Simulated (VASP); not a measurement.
# Hf7BO16 (a cell with a defect) in VASP: further runs

Hf7BO16 (a cell with a defect) is run at these levels: PBE; tasks: single point.

Program: VASP 6.6.1. These are calculated values, not measurements. Logs are shortened: lines on timing, memory, paths and dates and some standing lists are left out, and cuts for length are marked.

## 1. The cell of the first run

The cell holds a defect, 24 atoms: a = 7.192 Å, b = 7.352 Å, c = 7.330 Å, α = 58.66°, β = 60.82°, γ = 60.52°.

## 2. Single point, PBE, collinear spin

Input file INCAR:

```
PREC = Accurate
ENCUT = 520
EDIFF = 1E-6
ISMEAR = -1
SIGMA = 0.01
LREAL = False
LASPH = True
NELM = 200
ALGO = Normal
ISIF = 2
LWAVE = False
LCHARG = True
ISPIN = 2
MAGMOM = 0 0 0 0 -0.01 0 0 -0.01 0.25 0.48 0.14 0.03 0.01 0.03 0.01 0.02 0.01 0.01 0.02 0.07 0.35 0.44 0.01 0.02
LORBIT = 11
NUPDOWN = 2.0
LMAXMIX = 4
GGA = PE
LELF = True
LVHAR = True
NELECT = 168.0
NBANDS = 106
GGA_COMPAT = False
```

Input file KPOINTS:

```
Automatic mesh
0
Gamma
  1 1 1
```

Input file POSCAR:

```
Hf7BO16
1.0
    0.0000000000      5.0697034780      5.1017273329
    5.2943205230      0.0000000000      5.1017273329
    5.2943205230      5.0697034780      0.0000000000
Hf B O
7 1 16
Direct
    0.2521030238      0.0053275557      0.0292032371
    0.2814713544      0.4964834381      0.9759942674
    0.7834427717      0.9520775688      0.5000927587
    0.2126589120      0.0397525205      0.4947559546
    0.7284276205      0.5320148632     -0.0031162754
    0.2299130950      0.5053162952      0.4651049706
    0.7557939864      1.0358101329      0.9554102144
    0.6524980454      0.3848479694      0.4796871966
    0.0505705621      0.3466940930      0.0353685708
    0.5074214634      0.8827562463      0.5591700581
    0.4314452845      0.4645503611      0.6387934751
    0.9036508531      0.9742715892      0.1660742202
    0.1667772255      0.3736402471      0.3225409375
    0.6204627007      0.8860259453      0.8632780625
    0.3519811280      0.6615645981      0.1081392015
    0.8249657155      0.1858709678      0.5870454353
    0.1375862693      0.8666016683      0.3950258816
    0.6263240507      0.3628863672      0.9308175831
    0.4198594635      0.0734338907      0.1429223261
    0.9123725268      0.5952896627      0.6643081982
    0.2046298778      0.1661151675      0.7148270155
    0.7239853960      0.5753495446      0.2883454479
    0.0726790437      0.8076919218      0.8343426325
    0.5935067044      0.2949856149      0.3749003366
```

Potentials or basis: VASP PAW PBE potentials, release 64 (Hf_pv, B, O).

The run is started by

```sh
$ cat potpaw_PBE.64/Hf_pv/POTCAR potpaw_PBE.64/B/POTCAR potpaw_PBE.64/O/POTCAR > POTCAR
$ mpirun -np 1 vasp_gam > vasp.out
```

OUTCAR:

```text
PREC = Accurate
   ENCUT = 520
   EDIFF = 1E-6
   ISMEAR = -1
   LREAL = False
   LASPH = True
   NELM = 200
   ISIF = 2
   ISPIN = 2
   LORBIT = 11
   NUPDOWN = 2.0
   GGA = PE
   NELECT = 168.0

 ion  position               nearest neighbor table
   1  0.252  0.005  0.029-  15 2.08  21 2.09  19 2.10  17 2.18   9 2.21  14 2.22  12 2.28   6 3.41
                             4 3.42   3 3.46   7 3.50   5 3.50   2 3.53   7 3.75   5 3.85   2 3.85
   2  0.281  0.496  0.976-  23 2.06  13 2.06  18 2.09   9 2.18  15 2.23  11 2.25  19 2.52   5 3.43
                             7 3.43   6 3.45   1 3.53   4 3.54   4 3.71   5 3.79   1 3.85
   3  0.783  0.952  0.500-  10 2.08  12 2.10  24 2.12  17 2.12  20 2.14  14 2.21  16 2.30   8 2.78
                             6 3.29   5 3.32   4 3.43   1 3.46   7 3.60   7 3.80   4 3.85
   4  0.213  0.040  0.495-  10 2.01  13 2.03  17 2.12  21 2.21  19 2.21  23 2.23  16 2.31   7 3.37
                             6 3.38   1 3.42   3 3.43   2 3.54   2 3.71   3 3.85
   5  0.728  0.532  0.997-  20 2.05  18 2.05   9 2.11  14 2.11  15 2.24  22 2.30  24 2.38   8 2.95
                             3 3.32   2 3.43   1 3.50   6 3.56   7 3.65   7 3.72   2 3.79   6 3.83
   6  0.230  0.505  0.465-  20 2.01  13 2.05  15 2.14  11 2.19  17 2.22  21 2.23  24 2.25   8 2.76
                             3 3.29   4 3.38   1 3.41   2 3.45   5 3.56   5 3.83   1 3.86
   7  0.756  0.036  0.955-  12 2.03  18 2.05  19 2.07  23 2.15  16 2.21  14 2.26   4 3.37   2 3.43
                             1 3.50   3 3.60   5 3.65   5 3.72   1 3.75   3 3.80
   8  0.652  0.385  0.480-  22 1.47  11 1.49  16 1.51  24 1.53   6 2.76   3 2.78   5 2.95
   9  0.051  0.347  0.035-   5 2.11   2 2.18   1 2.21
  10  0.507  0.883  0.559-   4 2.01   3 2.08
  11  0.431  0.465  0.639-   8 1.49   6 2.19   2 2.25
  12  0.904  0.974  0.166-   7 2.03   3 2.10   1 2.28
  13  0.167  0.374  0.323-   4 2.03   6 2.05   2 2.06
  14  0.620  0.886  0.863-   5 2.11   3 2.21   1 2.22   7 2.26
  15  0.352  0.662  0.108-   1 2.08   6 2.14   2 2.23   5 2.24
  16  0.825  0.186  0.587-   8 1.51   7 2.21   3 2.30   4 2.31
  17  0.138  0.867  0.395-   4 2.12   3 2.12   1 2.18   6 2.22
  18  0.626  0.363  0.931-   7 2.05   5 2.05   2 2.09
  19  0.420  0.073  0.143-   7 2.07   1 2.10   4 2.21   2 2.52
  20  0.912  0.595  0.664-   6 2.01   5 2.05   3 2.14
  21  0.205  0.166  0.715-   1 2.09   4 2.21   6 2.23
  22  0.724  0.575  0.288-   8 1.47   5 2.30
  23  0.073  0.808  0.834-   2 2.06   7 2.15   4 2.23
  24  0.594  0.295  0.375-   8 1.53   3 2.12   6 2.25   5 2.38

  LATTYP: Found a face centered orthorhombic cell.
 ALAT       =    10.1394069560
 B/A-ratio  =     1.0063167116
 C/A-ratio  =     1.0443057559

  Lattice vectors:

 A1 = (  -5.2943205230,   0.0000000000,  -5.1017273329)
 A2 = (  -5.2943205230,   5.0697034780,   0.0000000000)
 A3 = (   0.0000000000,   5.0697034780,  -5.1017273329)

Analysis of symmetry for initial positions (statically):
=====================================================================
 Subroutine PRICEL returns:
 Original cell was already a primitive cell.

 Routine SETGRP: Setting up the symmetry group for a
 face centered orthorhombic supercell.

 Subroutine GETGRP returns: Found  1 space group operations
 (whereof  1 operations were pure point group operations)
 out of a pool of  8 trial point group operations.

The static configuration has the point symmetry C_1 .

Analysis of symmetry for dynamics (positions and initial velocities):
=====================================================================
 Subroutine PRICEL returns:
 Original cell was already a primitive cell.

 Routine SETGRP: Setting up the symmetry group for a
 face centered orthorhombic supercell.

 Subroutine GETGRP returns: Found  1 space group operations
 (whereof  1 operations were pure point group operations)
 out of a pool of  8 trial point group operations.

The dynamic configuration has the point symmetry C_1 .

Analysis of structural, dynamic, and magnetic symmetry:
=====================================================================
 Subroutine PRICEL returns:
 Original cell was already a primitive cell.

 Routine SETGRP: Setting up the symmetry group for a
 face centered orthorhombic supercell.

 Subroutine GETGRP returns: Found  1 space group operations
 (whereof  1 operations were pure point group operations)
 out of a pool of  8 trial point group operations.

The overall configuration has the point symmetry C_1 .

 Subroutine INISYM returns: Found  1 space group operations
 (whereof  1 operations are pure point group operations),
[... 106 lines left out ...]
 SYSTEM =  unknown system
   PREC   = accura    normal or accurate (medium, high low for compatibility)
   ISTART =      0    job   : 0-new  1-cont  2-samecut
   ICHARG =      2    charge: 1-file 2-atom 10-const
   ISPIN  =      2    spin polarized calculation?
   LNONCOLLINEAR =      F non collinear calculations
   LSORBIT =      F    spin-orbit coupling
   LASPH  =      T    aspherical Exc in radial PAW
   ENCUT  =  520.0 eV  38.22 Ry    6.18 a.u.  13.37 13.67 13.63*2*pi/ulx,y,z
   NELM   =    200;   NELMIN=  2; NELMDL= -5     # of ELM steps
   EDIFF  = 0.1E-05   stopping-criterion for ELM
   LREAL  =      F    real-space projection
   EDIFFG = 0.1E-04   stopping-criterion for IOM
   NSW    =      0    number of steps for IOM
   IBRION =     -1    ionic relax: 0-MD 1-quasi-New 2-CG
   NFREE  =      0    steps in history (QN), initial steepest desc. (CG)
   ISIF   =      2    stress and relaxation
   ISYM   =      2    0-nonsym 1-usesym 2-fastsym
   POTIM  = 0.5000    time-step for ionic-motion
   TEBEG  =    0.0;   TEEND  =   0.0 temperature during run
   PSTRESS=    0.0 pullay stress
   NELECT =     168.0000    total number of electrons
   NUPDOWN=       2.0000    fix difference up-down
   EMIN   =  10.00;   EMAX   =-10.00  energy-range for DOS
   EFERMI =   0.00;   METHOD = LEGACY
   ISMEAR =    -1;   SIGMA  =   0.01  broadening in eV -4-tet -1-fermi 0-gaus
   EFERMI_NEDOS =   21; number of points for ismear=-14 and -15
   IALGO  =     38    algorithm
   IMIX   =      4    mixing-type and parameters
     AMIX     =   0.40;   BMIX     =  1.00
     AMIX_MAG =   1.60;   BMIX_MAG =  1.00
  volume/ion in A,a.u.               =      11.41        77.01
  Fermi-wavevector in a.u.,A,eV,Ry     =   1.391013  2.628634 26.326154  1.934918
  Thomas-Fermi vector in A             =   2.514893
   LORBIT       =     11    0 simple, 1 ext, 2 COOP (PROOUT), +10 PAW based schemes
   GGA     = PE    functional components
   LHFCALC =     F    Hartree Fock is set to
   AEXX    =    0.0000 exact exchange contribution
   IVDW    =     0    specifies the selected vdW correction
   LEPSILON=     F    determine dielectric tensor
   LRPA    =     F    only Hartree local field effects (RPA)
 spin polarized calculation
  energy-cutoff  :      520.00
  volume of cell :      273.87
 maximum number of plane-waves:      3694
 NGX is ok and might be reduce to    54
   NGX = 27   NGY = 27   NGZ = 27

 number of electron     168.0000001 magnetization       2.0000006

 Free energy of the ion-electron system (eV)
  ---------------------------------------------------
  ext. energy  EPLUGINS =         0.00000000
  ---------------------------------------------------
  free energy    TOTEN  =      -235.39631584 eV

  energy without entropy =     -235.39631584  energy(sigma->0) =     -235.39631584

 E-fermi :   2.7472     XC(G=0): -11.1872

 val. band max:        2.4980989546   @ k =   0.0000   0.0000   0.0000
 cond. band min:       2.9873150084   @ k =   0.0000   0.0000   0.0000
 fundamental gap:      0.4892160538
 Fermi energy:         2.7767427470

 spin component 1

 k-point     1 :       0.0000    0.0000    0.0000
  band No.  band energies     occupation
      1     -26.9136      1.00000
      2     -26.8822      1.00000
      3     -26.8632      1.00000
      4     -26.8508      1.00000
      5     -26.7954      1.00000
      6     -26.7781      1.00000
[... 88 lines left out ...]
     95       8.4833      0.00000
     96       8.5846      0.00000
 Fermi energy:         2.7471513628

 spin component 2

 k-point     1 :       0.0000    0.0000    0.0000
  band No.  band energies     occupation
      1     -26.9146      1.00000
      2     -26.8850      1.00000
      3     -26.8662      1.00000
      4     -26.8527      1.00000
      5     -26.7996      1.00000
      6     -26.7822      1.00000
[... 88 lines left out ...]
     95       8.5186      0.00000
     96       8.5891      0.00000
 [bands above 96 left out]

------------------------ aborting loop because EDIFF is reached ----------------------------------------

  FORCE on cell =-STRESS in cart. coord.  units (eV):
  Direction    XX          YY          ZZ          XY          YZ          ZX
  --------------------------------------------------------------------------------------
  -------------------------------------------------------------------------------------
  Total      -11.8285990    -14.5455863     -5.3846371      0.2116362      1.5031587      3.8607810
  in kB      -69.1996448    -85.0945578    -31.5011922      1.2381134      8.7937757     22.5863324
  external PRESSURE =     -61.9317982 kB  Pullay stress =       0.0000000 kB

 VOLUME and BASIS-vectors are now :
 -----------------------------------------------------------------------------
  energy-cutoff  :      520.00
  volume of cell :      273.87
      direct lattice vectors                 reciprocal lattice vectors
     0.000000000  5.069703478  5.101727333    -0.094440825  0.098625098  0.098006022
     5.294320523  0.000000000  5.101727333     0.094440825 -0.098625098  0.098006022
     5.294320523  5.069703478  0.000000000     0.094440825  0.098625098 -0.098006022

 POSITION                                       TOTAL-FORCE (eV/Angst)
 -----------------------------------------------------------------------------------
      0.18282      1.42614      1.31334        -0.011301      0.090460      0.257671
      7.79577      6.37498      3.96891         0.100475      0.023816      0.111967
      7.68826      6.50714      8.85415        -0.109038     -0.006254      0.063693
      2.82986      3.58638      1.28773        -0.167986     -0.093576      0.226557
      8.09448      8.74682      6.43043        -0.008303     -0.233744     -0.068462
      5.13772      3.52354      3.75094        -0.076269     -0.336736      0.047356
[... 16 lines left out ...]
      8.69346      4.59833      4.49141        -0.025110      0.090631     -0.053775
      3.54659      4.90954      4.53285        -0.036686      0.082646     -0.008621
 -----------------------------------------------------------------------------------
    total drift:                                0.000205      0.000193      0.000936

  FREE ENERGIE OF THE ION-ELECTRON SYSTEM (eV)
  ---------------------------------------------------
  free  energy   TOTEN  =      -235.3963158400 eV

  energy  without entropy=     -235.3963158399  energy(sigma->0) =     -235.39631584

 total charge

# of ion       s       p       d       tot
------------------------------------------
    1        0.303   6.589   1.390   8.282
    2        0.295   6.542   1.383   8.220
    3        0.311   6.618   1.410   8.339
    4        0.308   6.594   1.442   8.344
    5        0.307   6.577   1.416   8.300
    6        0.307   6.607   1.439   8.354
[... 16 lines left out ...]
   23        1.557   3.505   0.000   5.062
   24        1.556   3.582   0.000   5.138
--------------------------------------------------
tot         27.776 103.539   9.906 141.221

 magnetization (x)

# of ion       s       p       d       tot
------------------------------------------
    1       -0.001   0.000  -0.004  -0.004
    2       -0.001  -0.002  -0.008  -0.011
    3       -0.002  -0.002  -0.014  -0.018
    4       -0.002  -0.003  -0.013  -0.018
    5       -0.001  -0.003  -0.014  -0.018
    6       -0.001  -0.001  -0.008  -0.011
[... 16 lines left out ...]
   23        0.000   0.012   0.000   0.012
   24        0.000   0.020   0.000   0.020
--------------------------------------------------
tot          0.016   1.713  -0.065   1.664
```

It took 4.2 min on 1 thread of Intel Xeon 8481C, shared host; peak memory 0.54 GiB.

What came out:

| Item | Value |
| --- | --- |
| Free energy | -235.3963 eV |
| Largest force | 0.381 eV/Å |
| Net moment | 2.00 μB per cell |
| Site moments | Hf -0.00, -0.01, -0.02 (each value once); B -0.01; O +0.21, +0.41, +0.15, +0.03, +0.01, +0.02, +0.06, +0.29, +0.48 (each value once) μB |
| Valence electrons inside the program's atomic spheres | Hf 8.28, 8.22, 8.34, 8.30, 8.35 (each value once); B 1.93; O 5.02, 4.96, 5.08, 5.07, 5.13, 5.09, 5.11, 5.12, 5.10, 5.00, 4.95, 5.06, 5.14 (each value once) |

Forces in eV/Å, atoms in the order of the input:
```
Hf  -0.011  0.090  0.258
Hf   0.100  0.024  0.112
Hf  -0.109 -0.006  0.064
Hf  -0.168 -0.094  0.227
Hf  -0.008 -0.234 -0.068
Hf  -0.076 -0.337  0.047
Hf   0.112 -0.130  0.258
B   -0.021  0.049  0.070
O    0.105  0.008  0.017
O    0.248 -0.077  0.180
O    0.080 -0.067 -0.286
O    0.073 -0.023 -0.144
O   -0.182  0.311  0.122
O   -0.067  0.220 -0.126
O   -0.023 -0.022 -0.083
O   -0.127  0.263 -0.205
O    0.098 -0.021 -0.161
O    0.049  0.126 -0.091
O   -0.092 -0.195 -0.063
O    0.093  0.092  0.083
O    0.023  0.097 -0.198
O   -0.035 -0.249  0.050
O   -0.025  0.091 -0.054
O   -0.037  0.083 -0.009
```

Caveat: the k points lie up to 1.06 Å⁻¹ apart, too coarse for converged energies, forces and pressures; the cell carries a net charge on a neutralising background, which shifts energy and pressure; the cell is charged against a uniform background, so pressure and absolute levels hang on convention; spin-orbit coupling is left out, which moves the levels of the heavy elements; the total moment is fixed, so each spin has its own Fermi level and the state may be an excited one.

## 3. Single point, PBE

Input file INCAR:

```
SYSTEM = Hf7BO16
ALGO = Normal
EDIFF = 1E-6
ENCUT = 520
GGA = PE
GGA_COMPAT = .FALSE.
ISIF = 2
ISMEAR = 0
LASPH = .TRUE.
LCHARG = .FALSE.
LREAL = .FALSE.
LWAVE = .FALSE.
NBANDS = 102
NELECT = 168.0
NELM = 120
PREC = Accurate
SIGMA = 0.01
```

Input file KPOINTS:

```
Automatic mesh
0
Gamma
  1 1 1
  0.25 0.25 0.25
```

Input file POSCAR:

```
Hf7BO16
1.0
    0.0000000000      5.0697034780      5.1017273329
    5.2943205230      0.0000000000      5.1017273329
    5.2943205230      5.0697034780      0.0000000000
Hf B O
7 1 16
Direct
    0.2495441868      0.0077613288      0.0303777678
    0.2818939519      0.4943678664      0.9795060642
    0.7806339539      0.9525040626      0.4995669897
    0.2168256383      0.0333364201      0.5009061968
    0.7234766909      0.5353872328      0.0043938494
    0.2283415211      0.5032881700      0.4702320222
    0.7565277394      1.0373606131      0.9549969809
    0.6521851227      0.3866567792      0.4809989680
    0.0487551204      0.3441263353      0.0395501993
    0.5167395631      0.8796973664      0.5457514661
    0.4283948755      0.4588500104      0.6455413644
    0.9054818199      0.9756145672      0.1656865436
    0.1683601990      0.3683923625      0.3268158722
    0.6155397284      0.8881354287      0.8662970889
    0.3485691711      0.6613068373      0.1099361979
    0.8234021307      0.1857666117      0.5896470997
    0.1383609364      0.8651206889      0.3981714092
    0.6280078394      0.3644630856      0.9300472015
    0.4214641696      0.0757505705      0.1426033763
    0.9112004644      0.5981319186      0.6709928602
    0.2006057715      0.1696536871      0.7214191168
    0.7205462974      0.5774900466      0.2916342435
    0.0739328888      0.8062769006      0.8371624869
    0.5931822670      0.2970094869      0.3740532473
```

Potentials or basis: VASP PAW PBE potentials, release 64 (Hf_pv, B, O).

The run is started by

```sh
$ cat potpaw_PBE.64/Hf_pv/POTCAR potpaw_PBE.64/B/POTCAR potpaw_PBE.64/O/POTCAR > POTCAR
$ mpirun -np 1 vasp_std > vasp.out
```

It took 5.5 min on 1 thread of Intel Xeon 8481C, shared host; peak memory 0.47 GiB.

It converged, with:

| Item | Value |
| --- | --- |
| Free energy | -235.3023 eV |
| Largest force | 0.340 eV/Å |

Forces on the atoms (eV/Å):
```
Hf   0.092  0.024  0.001
Hf  -0.041  0.027 -0.057
Hf   0.017  0.078 -0.132
Hf  -0.088 -0.140  0.087
Hf  -0.064  0.049 -0.260
Hf  -0.005  0.110 -0.071
Hf   0.070 -0.096  0.003
B    0.217  0.149  0.052
O   -0.036 -0.070  0.119
O    0.211  0.039  0.151
O    0.041 -0.004 -0.250
O    0.023  0.013 -0.020
O   -0.195  0.097  0.027
O   -0.090  0.163  0.088
O    0.051 -0.053  0.056
O   -0.080  0.166 -0.092
O    0.082  0.028 -0.021
O    0.053  0.125  0.021
O   -0.063 -0.177  0.050
O    0.034 -0.201  0.169
O   -0.036  0.060 -0.115
O   -0.075 -0.327 -0.053
O   -0.006  0.041  0.080
O   -0.112 -0.101  0.166
```

Levels at points of the mesh, in eV from the Fermi level:
| k point | band 82 | band 83 | band 84 | band 85 | band 86 | band 87 |
| --- | --- | --- | --- | --- | --- | --- |
| (0.25, 0.25, 0.25) | -0.31 | -0.18 | -0.06 | 0.11 | 4.71 | 4.91 |

Caveat: the cell carries a net charge on a neutralising background, which shifts energy and pressure; the cell is charged against a uniform background, so pressure and absolute levels hang on convention; spin-orbit coupling is left out, which moves the levels of the heavy elements.

(Continued in part 2 of 2.)
